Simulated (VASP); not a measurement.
# TeAs (I4/mmm) in VASP: a series of runs

TeAs is run at these levels: PBEsol+D3(BJ); tasks: single point.

Everything below comes from runs of VASP 6.6.1. Logs are shortened: lines on timing, memory, paths and dates and some standing lists are left out, and cuts for length are marked.

### Step 1. The cell of the first run

It takes space group I4/mmm (No. 139, tetragonal). The conventional cell has a = 4.617 Å, b = 4.617 Å, c = 5.935 Å, α = 90.00°, β = 90.00°, γ = 90.00°. Within 3.9 Å of Te (site symmetry 4/mmm) lie 6 As at 2.97 to 3.26 Å. Within 3.9 Å of As (site symmetry 4/mmm) lie 6 Te at 2.97 to 3.26 Å.

### Step 2. Single point, PBEsol+D3(BJ) (strain +0.1000 x Voigt [1, 1, 0, 0, 0, 0])

INCAR

```
SYSTEM = TeAs
PREC = Accurate
ENCUT = 520
EDIFF = 1E-6
ISMEAR = 0
SIGMA = 0.15
LREAL = .FALSE.
LASPH = .TRUE.
NELM = 60
ALGO = Normal
ISIF = 2
LWAVE = .FALSE.
LCHARG = .TRUE.
GGA = PS
IVDW = 12
LELF = .TRUE.
LVHAR = .TRUE.
NBANDS = 12
```

KPOINTS

```
Automatic mesh
0
G
  14 14 14
  0 0 0
```

POSCAR

```
TeAs
1.0
    0.0000000000      3.2644337000      2.9676670000
    3.2644337000      0.0000000000      2.9676670000
    3.2644337000      3.2644337000      0.0000000000
Te As
1 1
Direct
    0.5000000000      0.5000000000      0.5000000000
    0.0000000000      0.0000000000      0.0000000000
```

Potentials or basis: VASP PAW PBE potentials, release 64 (Te, As).

The run is started by

```
$ cat potpaw_PBE.64/Te/POTCAR potpaw_PBE.64/As/POTCAR > POTCAR
$ mpirun -np 1 vasp_std > vasp.out
```

OUTCAR:

```text
SYSTEM = TeAs
   PREC = Accurate
   ENCUT = 520
   EDIFF = 1E-6
   ISMEAR = 0
   LREAL = .FALSE.
   LASPH = .TRUE.
   NELM = 60
   ISIF = 2
   GGA = PS
   IVDW = 12
 IVDW          = 12

 ion  position               nearest neighbor table
   1  0.500  0.500  0.500-   2 2.97   2 2.97   2 3.26   2 3.26   2 3.26   2 3.26
   2  0.000  0.000  0.000-   1 2.97   1 2.97   1 3.26   1 3.26   1 3.26   1 3.26

  LATTYP: Found a body centered tetragonal cell.
 ALAT       =     4.6166064120
 C/A-ratio  =     1.2856486931

  Lattice vectors:

 A1 = (   0.0000000000,  -3.2644337000,  -2.9676670000)
 A2 = (   0.0000000000,   3.2644337000,  -2.9676670000)
 A3 = (   3.2644337000,   0.0000000000,   2.9676670000)

Analysis of symmetry for initial positions (statically):
=====================================================================
 Subroutine PRICEL returns:
 Original cell was already a primitive cell.

 Routine SETGRP: Setting up the symmetry group for a
 body centered tetragonal supercell.

 Subroutine GETGRP returns: Found 16 space group operations
 (whereof 16 operations were pure point group operations)
 out of a pool of 16 trial point group operations.

The static configuration has the point symmetry D_4h.

Analysis of symmetry for dynamics (positions and initial velocities):
=====================================================================
 Subroutine PRICEL returns:
 Original cell was already a primitive cell.

 Routine SETGRP: Setting up the symmetry group for a
 body centered tetragonal supercell.

 Subroutine GETGRP returns: Found 16 space group operations
 (whereof 16 operations were pure point group operations)
 out of a pool of 16 trial point group operations.

The dynamic configuration has the point symmetry D_4h.

 Subroutine INISYM returns: Found 16 space group operations
 (whereof 16 operations are pure point group operations),
 and found     1 'primitive' translations

----------------------------------------------------------------------------------------

                                     Primitive cell

  volume of cell :      63.2500

  direct lattice vectors                    reciprocal lattice vectors
     0.000000000  3.264433700  2.967667000    -0.153165923  0.153165923  0.168482515
     3.264433700  0.000000000  2.967667000     0.153165923 -0.153165923  0.168482515
     3.264433700  3.264433700  0.000000000     0.153165923  0.153165923 -0.168482515

  length of vectors
     4.411754164  4.411754164  4.616606412     0.274419310  0.274419310  0.274419310

  position of ions in fractional coordinates (direct lattice)
     0.500000000  0.500000000  0.500000000
     0.000000000  0.000000000  0.000000000

  ion indices of the primitive-cell ions
   primitive index   ion index
                 1           1
                 2           2

----------------------------------------------------------------------------------------

 KPOINTS: Automatic mesh

Automatic generation of k-mesh.
 Grid dimensions read from file:
 generate k-points for:   14   14   14

 Generating k-lattice:

  Cartesian coordinates                     Fractional coordinates (reciprocal lattice)
    -0.010940423  0.010940423  0.012034465     0.071428571  0.000000000  0.000000000
     0.010940423 -0.010940423  0.012034465     0.000000000  0.071428571  0.000000000
     0.010940423  0.010940423 -0.012034465     0.000000000  0.000000000  0.071428571

  Length of vectors
     0.019601379  0.019601379  0.019601379

  Shift w.r.t. Gamma in fractional coordinates (k-lattice)
     0.000000000  0.000000000  0.000000000

 Subroutine IBZKPT returns following result:
 ===========================================

 Found    244 irreducible k-points:

 Following reciprocal coordinates:
            Coordinates               Weight
  0.000000  0.000000  0.000000      1.000000
  0.071429  0.000000  0.000000      8.000000
  0.142857 -0.000000  0.000000      8.000000
  0.214286  0.000000  0.000000      8.000000
  0.285714  0.000000  0.000000      8.000000
  0.357143 -0.000000  0.000000      8.000000
[... 16 lines left out ...]
  0.214286  0.142857  0.000000      8.000000
  0.285714  0.142857  0.000000      8.000000
 [... further k-points ...]
   k-points           NKPTS =    244   k-points in BZ     NKDIM =    244   number of bands    NBANDS=     12
   number of dos      NEDOS =    301   number of ions     NIONS =      2
   total plane-waves  NPLWV =  46656
   dimension x,y,z NGX =    36 NGY =   36 NGZ =   36
   dimension x,y,z NGXF=    72 NGYF=   72 NGZF=   72
   ions per type =               1   1
   NGX,Y,Z   is equivalent  to a cutoff of  13.57, 13.57, 12.96 a.u.
   NGXF,Y,Z  is equivalent  to a cutoff of  27.13, 27.13, 25.93 a.u.
 SYSTEM =  TeAs
   PREC   = accura    normal or accurate (medium, high low for compatibility)
   ISTART =      0    job   : 0-new  1-cont  2-samecut
   ICHARG =      2    charge: 1-file 2-atom 10-const
   ISPIN  =      1    spin polarized calculation?
   LNONCOLLINEAR =      F non collinear calculations
   LSORBIT =      F    spin-orbit coupling
   LASPH  =      T    aspherical Exc in radial PAW
   ENCUT  =  520.0 eV  38.22 Ry    6.18 a.u.   8.20  8.20  8.58*2*pi/ulx,y,z
   NELM   =     60;   NELMIN=  2; NELMDL= -5     # of ELM steps
   EDIFF  = 0.1E-05   stopping-criterion for ELM
   LREAL  =      F    real-space projection
   EDIFFG = 0.1E-04   stopping-criterion for IOM
   NSW    =      0    number of steps for IOM
   IBRION =     -1    ionic relax: 0-MD 1-quasi-New 2-CG
   NFREE  =      0    steps in history (QN), initial steepest desc. (CG)
   ISIF   =      2    stress and relaxation
   ISYM   =      2    0-nonsym 1-usesym 2-fastsym
   POTIM  = 0.5000    time-step for ionic-motion
   TEBEG  =    0.0;   TEEND  =   0.0 temperature during run
   PSTRESS=    0.0 pullay stress
   NELECT =      11.0000    total number of electrons
   NUPDOWN=      -1.0000    fix difference up-down
   EMIN   =  10.00;   EMAX   =-10.00  energy-range for DOS
   EFERMI =   0.00;   METHOD = LEGACY
   ISMEAR =     0;   SIGMA  =   0.15  broadening in eV -4-tet -1-fermi 0-gaus
   EFERMI_NEDOS =   21; number of points for ismear=-14 and -15
   IALGO  =     38    algorithm
   IMIX   =      4    mixing-type and parameters
     AMIX     =   0.40;   BMIX     =  1.00
     AMIX_MAG =   1.60;   BMIX_MAG =  1.00
  volume/ion in A,a.u.               =      31.63       213.42
  Fermi-wavevector in a.u.,A,eV,Ry     =   0.913802  1.726835 11.361329  0.835034
  Thomas-Fermi vector in A             =   2.038356
   LORBIT       =      0    0 simple, 1 ext, 2 COOP (PROOUT), +10 PAW based schemes
   GGA     = PS    functional components
   LHFCALC =     F    Hartree Fock is set to
   AEXX    =    0.0000 exact exchange contribution
   IVDW    =    12    specifies the selected vdW correction
   LEPSILON=     F    determine dielectric tensor
   LRPA    =     F    only Hartree local field effects (RPA)
 non-spin polarized calculation
 Gauss-broadening in eV      SIGMA  =   0.15
  energy-cutoff  :      520.00
  volume of cell :       63.25
 maximum number of plane-waves:      1725
 NGX is ok and might be reduce to    36
   NGX = 17   NGY = 17   NGZ = 17

 number of electron      11.0000000 magnetization

 Free energy of the ion-electron system (eV)
  ---------------------------------------------------
  ext. energy  EPLUGINS =         0.00000000
  ---------------------------------------------------
  free energy    TOTEN  =        -7.94667468 eV

  energy without entropy =       -7.93275656  energy(sigma->0) =       -7.93971562

 E-fermi :   4.0469     XC(G=0):  -9.1122

 val. band max:        4.0369087306   @ k =   0.4286   0.0000   0.0000
 cond. band min:       4.0709459272   @ k =   0.4286   0.0714   0.0000
 fundamental gap:      0.0340371966
 Fermi energy:         4.0469269425

 k-point     1 :       0.0000    0.0000    0.0000
  band No.  band energies     occupation
      1      -8.8049      2.00000
      2      -3.6488      2.00000
      3       1.1219      2.00000
      4       2.4829      2.00000
      5       2.4829      2.00000
      6       5.2944      0.00000
      7       5.2944      0.00000
      8       7.5028      0.00000
      9       9.2186      0.00000
     10       9.2186      0.00000
     11      10.0071      0.00000
     12      10.0142      0.00000

 k-point     2 :       0.0714    0.0000    0.0000
  band No.  band energies     occupation
      1      -8.7609      2.00000
      2      -3.7579      2.00000
      3       1.1873      2.00000
      4       2.4774      2.00000
      5       2.4822      2.00000
      6       5.1517      0.00000
      7       5.1697      0.00000
      8       7.2754      0.00000
      9       9.2492      0.00000
     10       9.3307      0.00000
     11      10.0041      0.00000
     12      10.2537      0.00000

 k-point     3 :       0.1429   -0.0000    0.0000
  band No.  band energies     occupation
      1      -8.6298      2.00000
      2      -4.0617      2.00000
      3       1.3687      2.00000
      4       2.4665      2.00000
      5       2.4803      2.00000
      6       4.7989      0.00000
      7       4.8505      0.00000
      8       6.7189      0.00000
      9       9.3425      0.00000
     10       9.6606      0.00000
     11      10.1226      0.00000
     12      10.8890      0.00000
[... 286 lines left out ...]
 k-point    23 :       0.2143    0.1429    0.0000
  band No.  band energies     occupation
      1      -8.3203      2.00000
      2      -4.6983      2.00000
      3       1.7732      2.00000
      4       1.7748      2.00000
      5       3.1055      2.00000
      6       4.1173      0.50675
      7       5.5419      0.00000
      8       5.5564      0.00000
      9       8.6291      0.00000
     10      10.7126      0.00000
     11      10.9704      0.00000
     12      11.0017      0.00000

 k-point    24 :       0.2857    0.1429    0.0000
  band No.  band energies     occupation
      1      -8.0517      2.00000
      2      -5.1046      2.00000
      3       1.6408      2.00000
      4       1.6503      2.00000
      5       3.1522      2.00000
      6       3.8835      1.87652
      7       5.3208      0.00000
      8       5.3577      0.00000
      9       8.6311      0.00000
     10      11.4184      0.00000
     11      11.6626      0.00000
     12      11.7595      0.00000

 [... further k-points ...]

------------------------ aborting loop because EDIFF is reached ----------------------------------------

 Edisp (eV)   -0.67550

 E8    (eV) :    -0.4488

  FORCE on cell =-STRESS in cart. coord.  units (eV):
  Direction    XX          YY          ZZ          XY          YZ          ZX
  --------------------------------------------------------------------------------------
  -------------------------------------------------------------------------------------
  Total      -4.89443    -4.89443    -3.03240     0.00000     0.00000     0.00000
  in kB    -123.98002  -123.98002   -76.81320     0.00000     0.00000     0.00000
  external pressure =     -108.26 kB  Pullay stress =        0.00 kB

 VOLUME and BASIS-vectors are now :
 -----------------------------------------------------------------------------
  energy-cutoff  :      520.00
  volume of cell :       63.25
      direct lattice vectors                 reciprocal lattice vectors
     0.000000000  3.264433700  2.967667000    -0.153165923  0.153165923  0.168482515
     3.264433700  0.000000000  2.967667000     0.153165923 -0.153165923  0.168482515
     3.264433700  3.264433700  0.000000000     0.153165923  0.153165923 -0.168482515

 POSITION                                       TOTAL-FORCE (eV/Angst)
 -----------------------------------------------------------------------------------
      3.26443      3.26443      2.96767         0.000000     -0.000000      0.000000
      0.00000      0.00000      0.00000        -0.000000      0.000000      0.000000
 -----------------------------------------------------------------------------------
    total drift:                                0.000000      0.000000      0.000000

  FREE ENERGIE OF THE ION-ELECTRON SYSTEM (eV)
  ---------------------------------------------------
  free  energy   TOTEN  =        -8.6221723821 eV

  energy  without entropy=       -8.6082542631  energy(sigma->0) =       -8.61521332
```

Wall time 54 s (1 thread of Intel Xeon 6975P-C (Granite Rapids), shared host); peak memory 0.36 GiB.

Results:

- Free energy: -8.6222 eV
- Pressure: -10.8 GPa
- Band gap on the k mesh: zero (an odd number of electrons rules out a gap without spin polarisation)
- Dispersion energy per atom: -0.338 eV

Stress tensor (GPa, compression positive):
```
-12.40   0.00   0.00
  0.00 -12.40   0.00
  0.00   0.00  -7.68
```

Caveat: the cell differs from its parent crystal (strain +0.1000 x Voigt [1, 1, 0, 0, 0, 0]); the cell stands under tension; the PAW data sets were made with another functional, which shifts forces and pressure a little; spin-orbit coupling is left out, which moves the levels of the heavy elements.

(Part 1 of 2 ends here.)
